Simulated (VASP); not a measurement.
# YCu (P4mm) in VASP: further runs

Runs on YCu. Level: PBEsol. Tasks: single point.

Everything below comes from runs of VASP 6.6.1. Logs are shortened: lines on timing, memory, paths and dates and some standing lists are left out, and cuts for length are marked.

### Step 1. The cell of the first run

Symmetry: P4mm, No. 99, tetragonal system. The conventional cell has a = 3.458 Å, b = 3.458 Å, c = 3.458 Å, α = 90.00°, β = 90.00°, γ = 90.00°. Within 3.8 Å of Y (site symmetry 4mm) lie 8 Cu at 2.91 to 3.08 Å and 6 Y at 3.46 Å. Within 3.8 Å of Cu (site symmetry 4mm) lie 8 Y at 2.91 to 3.08 Å and 6 Cu at 3.46 Å.

### Step 2. Single point, PBEsol (atom 2 (Cu) moved by (-0.150, +0.000) A along y and z)

The input, INCAR:

```
PREC = Accurate
ENCUT = 520
EDIFF = 1E-6
ISMEAR = 0
SIGMA = 0.15
LREAL = False
LASPH = True
NELM = 100
ALGO = Normal
ISIF = 2
LWAVE = False
LCHARG = False
GGA = PS
NBANDS = 18
```

The input, KPOINTS:

```
Automatic mesh
0
Gamma
  14 14 14
```

The input, POSCAR:

```
YCu
1.0
    3.4581153900      0.0000000000      0.0000000000
    0.0000000000      3.4581153900      0.0000000000
    0.0000000000      0.0000000000      3.4581153900
Y Cu
1 1
Direct
    0.0000000000      0.0000000000      0.0000000000
    0.5000000000      0.4566237725      0.5000000000
```

Potentials or basis: VASP PAW PBE potentials, release 64 (Y_sv, Cu).

The run is started by

```console
$ cat potpaw_PBE.64/Y_sv/POTCAR potpaw_PBE.64/Cu/POTCAR > POTCAR
$ mpirun -np 1 vasp_std > vasp.out
```

OUTCAR:

```text
PREC = Accurate
   ENCUT = 520
   EDIFF = 1E-6
   ISMEAR = 0
   LREAL = False
   LASPH = True
   NELM = 100
   ISIF = 2
   GGA = PS

 ion  position               nearest neighbor table
   1  0.000  0.000  0.000-   2 2.91   2 2.91   2 2.91   2 2.91   2 3.08   2 3.08   2 3.08   2 3.08

   2  0.500  0.457  0.500-   1 2.91   1 2.91   1 2.91   1 2.91   1 3.08   1 3.08   1 3.08   1 3.08

  LATTYP: Found a simple cubic cell.
 ALAT       =     3.4581153900

  Lattice vectors:

 A1 = (   3.4581153900,   0.0000000000,   0.0000000000)
 A2 = (   0.0000000000,   3.4581153900,   0.0000000000)
 A3 = (   0.0000000000,   0.0000000000,   3.4581153900)

Analysis of symmetry for initial positions (statically):
=====================================================================
 Subroutine PRICEL returns:
 Original cell was already a primitive cell.

 Routine SETGRP: Setting up the symmetry group for a
 simple cubic supercell.

 Subroutine GETGRP returns: Found  8 space group operations
 (whereof  8 operations were pure point group operations)
 out of a pool of 48 trial point group operations.

The static configuration has the point symmetry C_4v.

Analysis of symmetry for dynamics (positions and initial velocities):
=====================================================================
 Subroutine PRICEL returns:
 Original cell was already a primitive cell.

 Routine SETGRP: Setting up the symmetry group for a
 simple cubic supercell.

 Subroutine GETGRP returns: Found  8 space group operations
 (whereof  8 operations were pure point group operations)
 out of a pool of 48 trial point group operations.

The dynamic configuration has the point symmetry C_4v.

 Subroutine INISYM returns: Found  8 space group operations
 (whereof  8 operations are pure point group operations),
 and found     1 'primitive' translations

----------------------------------------------------------------------------------------

                                     Primitive cell

  volume of cell :      41.3541

  direct lattice vectors                    reciprocal lattice vectors
     3.458115390  0.000000000  0.000000000     0.289174850  0.000000000  0.000000000
     0.000000000  3.458115390  0.000000000     0.000000000  0.289174850  0.000000000
     0.000000000  0.000000000  3.458115390     0.000000000  0.000000000  0.289174850

  length of vectors
     3.458115390  3.458115390  3.458115390     0.289174850  0.289174850  0.289174850

[... 79 lines left out ...]
   NELM   =    100;   NELMIN=  2; NELMDL= -5     # of ELM steps
   EDIFF  = 0.1E-05   stopping-criterion for ELM
   LREAL  =      F    real-space projection
   EDIFFG = 0.1E-04   stopping-criterion for IOM
   NSW    =      0    number of steps for IOM
   IBRION =     -1    ionic relax: 0-MD 1-quasi-New 2-CG
   NFREE  =      0    steps in history (QN), initial steepest desc. (CG)
   ISIF   =      2    stress and relaxation
   ISYM   =      2    0-nonsym 1-usesym 2-fastsym
   POTIM  = 0.5000    time-step for ionic-motion
   TEBEG  =    0.0;   TEEND  =   0.0 temperature during run
   PSTRESS=    0.0 pullay stress
   NELECT =      22.0000    total number of electrons
   NUPDOWN=      -1.0000    fix difference up-down
   EMIN   =  10.00;   EMAX   =-10.00  energy-range for DOS
   EFERMI =   0.00;   METHOD = LEGACY
   ISMEAR =     0;   SIGMA  =   0.15  broadening in eV -4-tet -1-fermi 0-gaus
   EFERMI_NEDOS =   21; number of points for ismear=-14 and -15
   IALGO  =     38    algorithm
   IMIX   =      4    mixing-type and parameters
     AMIX     =   0.40;   BMIX     =  1.00
     AMIX_MAG =   1.60;   BMIX_MAG =  1.00
  volume/ion in A,a.u.               =      20.68       139.54
  Fermi-wavevector in a.u.,A,eV,Ry     =   1.326507  2.506735 23.941098  1.759621
  Thomas-Fermi vector in A             =   2.455889
   LORBIT       =      0    0 simple, 1 ext, 2 COOP (PROOUT), +10 PAW based schemes
   GGA     = PS    functional components
   LHFCALC =     F    Hartree Fock is set to
   AEXX    =    0.0000 exact exchange contribution
   IVDW    =     0    specifies the selected vdW correction
   LEPSILON=     F    determine dielectric tensor
   LRPA    =     F    only Hartree local field effects (RPA)
 non-spin polarized calculation
 Gauss-broadening in eV      SIGMA  =   0.15
  energy-cutoff  :      520.00
  volume of cell :       41.35
 maximum number of plane-waves:      1141
 NGX is ok and might be reduce to    28
   NGX = 13   NGY = 13   NGZ = 13

 number of electron      22.0000008 magnetization

 Free energy of the ion-electron system (eV)
  ---------------------------------------------------
  ext. energy  EPLUGINS =         0.00000000
  ---------------------------------------------------
  free energy    TOTEN  =       -11.54745800 eV

  energy without entropy =      -11.53425335  energy(sigma->0) =      -11.54085568

 E-fermi :   4.6352     XC(G=0): -10.8457

 val. band max:        4.6321246204   @ k =   0.5000   0.1429   0.5000
 cond. band min:       4.6386207113   @ k =   0.2857   0.2857   0.1429
 fundamental gap:      0.0064960908
 Fermi energy:         4.6352330768

 k-point     1 :       0.0000    0.0000    0.0000
  band No.  band energies     occupation
      1     -37.9252      2.00000
      2     -17.7506      2.00000
      3     -17.7496      2.00000
      4     -17.7496      2.00000
      5      -1.8871      2.00000
      6       0.9837      2.00000
[... 481 lines left out ...]
      5      -0.5543      2.00000
      6       1.2337      2.00000
[... 10 lines left out ...]
     17      13.4118      0.00000
     18      14.1234      0.00000

 [... further k-points ...]

------------------------ aborting loop because EDIFF is reached ----------------------------------------

  FORCE on cell =-STRESS in cart. coord.  units (eV):
  Direction    XX          YY          ZZ          XY          YZ          ZX
  --------------------------------------------------------------------------------------
  -------------------------------------------------------------------------------------
  Total       -0.4003527     -0.4378597     -0.4003527      0.0000000      0.0000000      0.0000000
  in kB      -15.5108241    -16.9639542    -15.5108241      0.0000000      0.0000000      0.0000000
  external PRESSURE =     -15.9952008 kB  Pullay stress =       0.0000000 kB

 VOLUME and BASIS-vectors are now :
 -----------------------------------------------------------------------------
  energy-cutoff  :      520.00
  volume of cell :       41.35
      direct lattice vectors                 reciprocal lattice vectors
     3.458115390  0.000000000  0.000000000     0.289174850  0.000000000  0.000000000
     0.000000000  3.458115390  0.000000000     0.000000000  0.289174850  0.000000000
     0.000000000  0.000000000  3.458115390     0.000000000  0.000000000  0.289174850

 POSITION                                       TOTAL-FORCE (eV/Angst)
 -----------------------------------------------------------------------------------
      0.00000      0.00000      0.00000         0.000000     -0.395027     -0.000000
      1.72906      1.57906      1.72906         0.000000      0.395027      0.000000
 -----------------------------------------------------------------------------------
    total drift:                                0.000000      0.000093     -0.000005

  FREE ENERGIE OF THE ION-ELECTRON SYSTEM (eV)
  ---------------------------------------------------
  free  energy   TOTEN  =       -11.5474580038 eV

  energy  without entropy=      -11.5342533488  energy(sigma->0) =      -11.54085568
```

stdout:

```text
POSCAR found type information on POSCAR Y Cu
 POSCAR found :  2 types and       2 ions
 scaLAPACK will be used
 -----------------------------------------------------------------------------
|                                                                             |
|                                                                             |
|     You enforced a specific xc type in the INCAR file but a different       |
|     I HOPE YOU KNOW WHAT YOU ARE DOING!                                     |
|                                                                             |
 -----------------------------------------------------------------------------

 LDA part: xc-table for (Slater+PW92), standard interpolation
 POSCAR, INCAR and KPOINTS ok, starting setup
 FFT: planning ... GRIDC
 FFT: planning ... GRID_SOFT
 FFT: planning ... GRID
 WAVECAR not read
 entering main loop
```

Wall time 3.2 min (1 thread of Intel Xeon 6975P-C (Granite Rapids), shared host); peak memory 0.37 GiB.

What came out:

- Free energy: -11.5475 eV
- Pressure: -1.6 GPa
- Largest force: 0.395 eV/Å
- Band gap on the k mesh: zero (band 11 reaches 5.27 eV, above the bottom of band 12 at 2.99 eV)

Forces on the atoms (eV/Å):
```
Y    0.000 -0.395  0.000
Cu   0.000  0.395  0.000
```

Caveat: the cell differs from its parent crystal (atom 2 (Cu) moved by (-0.150, +0.000) A along y and z); the PAW data sets were made with another functional, which shifts forces and pressure a little.

### Step 3. Single point, PBEsol (atom 2 (Cu) moved by (-0.300, +0.000) A along y and z)

The input, INCAR:

```
SYSTEM = YCu
ALGO     = Normal         ! electronic algorithm
EDIFF    = 1E-6           ! SCF threshold, eV
ENCUT    = 520            ! plane-wave cutoff, eV
GGA      = PS             ! functional
ISIF     = 2              ! what is computed and relaxed
ISMEAR   = 0              ! smearing method
LASPH    = .True.         ! aspherical terms in the spheres
LCHARG   = .False.        ! write CHGCAR
LREAL    = .False.        ! projectors in reciprocal space
LWAVE    = .False.        ! write WAVECAR
NBANDS   = 18             ! bands
NELM     = 100            ! most SCF steps
PREC     = Accurate       ! precision mode
SIGMA    = 0.15           ! smearing width, eV
```

The input, KPOINTS:

```
k-points
0
Gamma
  14 14 14
  0 0 0
```

Changes to POSCAR since step 2:

```diff
@@ -9,2 +9,2 @@
     0.0000000000      0.0000000000      0.0000000000
-    0.5000000000      0.4566237725      0.5000000000
+    0.5000000000      0.4132475449      0.5000000000
```

Potentials or basis: VASP PAW PBE potentials, release 64 (Y_sv, Cu).

The run is started by

```console
$ cat potpaw_PBE.64/Y_sv/POTCAR potpaw_PBE.64/Cu/POTCAR > POTCAR
$ mpirun -np 1 vasp_std > vasp.out
```

Run time: 2.5 min. Hardware: 1 thread of Intel Xeon 6975P-C (Granite Rapids), shared host; peak memory 0.37 GiB.

The run converged. Its results:

* Free energy: -11.4573 eV
* Pressure: -0.4 GPa
* Largest force: 0.812 eV/Å
* Band gap on the k mesh: zero (band 11 reaches 5.27 eV, above the bottom of band 12 at 3.03 eV)

Forces on the atoms (eV/Å):
```
Y    0.000 -0.812  0.000
Cu   0.000  0.812  0.000
```

Stress tensor (GPa, compression positive):
```
-0.20  0.00  0.00
 0.00 -0.88  0.00
 0.00  0.00 -0.20
```

Levels at points of the mesh, in eV from the Fermi level:
```tsv
k point	band 7	band 8	band 9	band 10	band 11	band 12	band 13	band 14	band 15	band 16
(0.00, 0.00, 0.00)	-3.59	-3.01	-2.93	-2.93	0.23	0.54	4.68	4.68	4.84	6.18
(0.50, 0.00, 0.00)	-3.08	-3.06	-3.05	-2.91	-2.13	0.49	1.80	2.02	4.88	6.27
(0.00, 0.50, 0.00)	-3.04	-3.00	-3.00	-2.94	-2.06	0.48	1.83	1.83	4.83	6.39
(0.50, 0.50, 0.00)	-3.25	-3.24	-2.68	-2.06	0.28	0.65	1.35	3.31	3.45	6.11
(0.50, 0.00, 0.50)	-3.17	-3.17	-2.70	-2.21	0.66	0.66	0.81	3.32	3.32	6.12
(0.50, 0.50, 0.50)	-3.18	-2.69	-2.65	-1.74	-1.58	-1.58	1.71	6.26	6.27	6.27
```

Caveat: the cell differs from its parent crystal (atom 2 (Cu) moved by (-0.300, +0.000) A along y and z); the PAW data sets were made with another functional, which shifts forces and pressure a little.
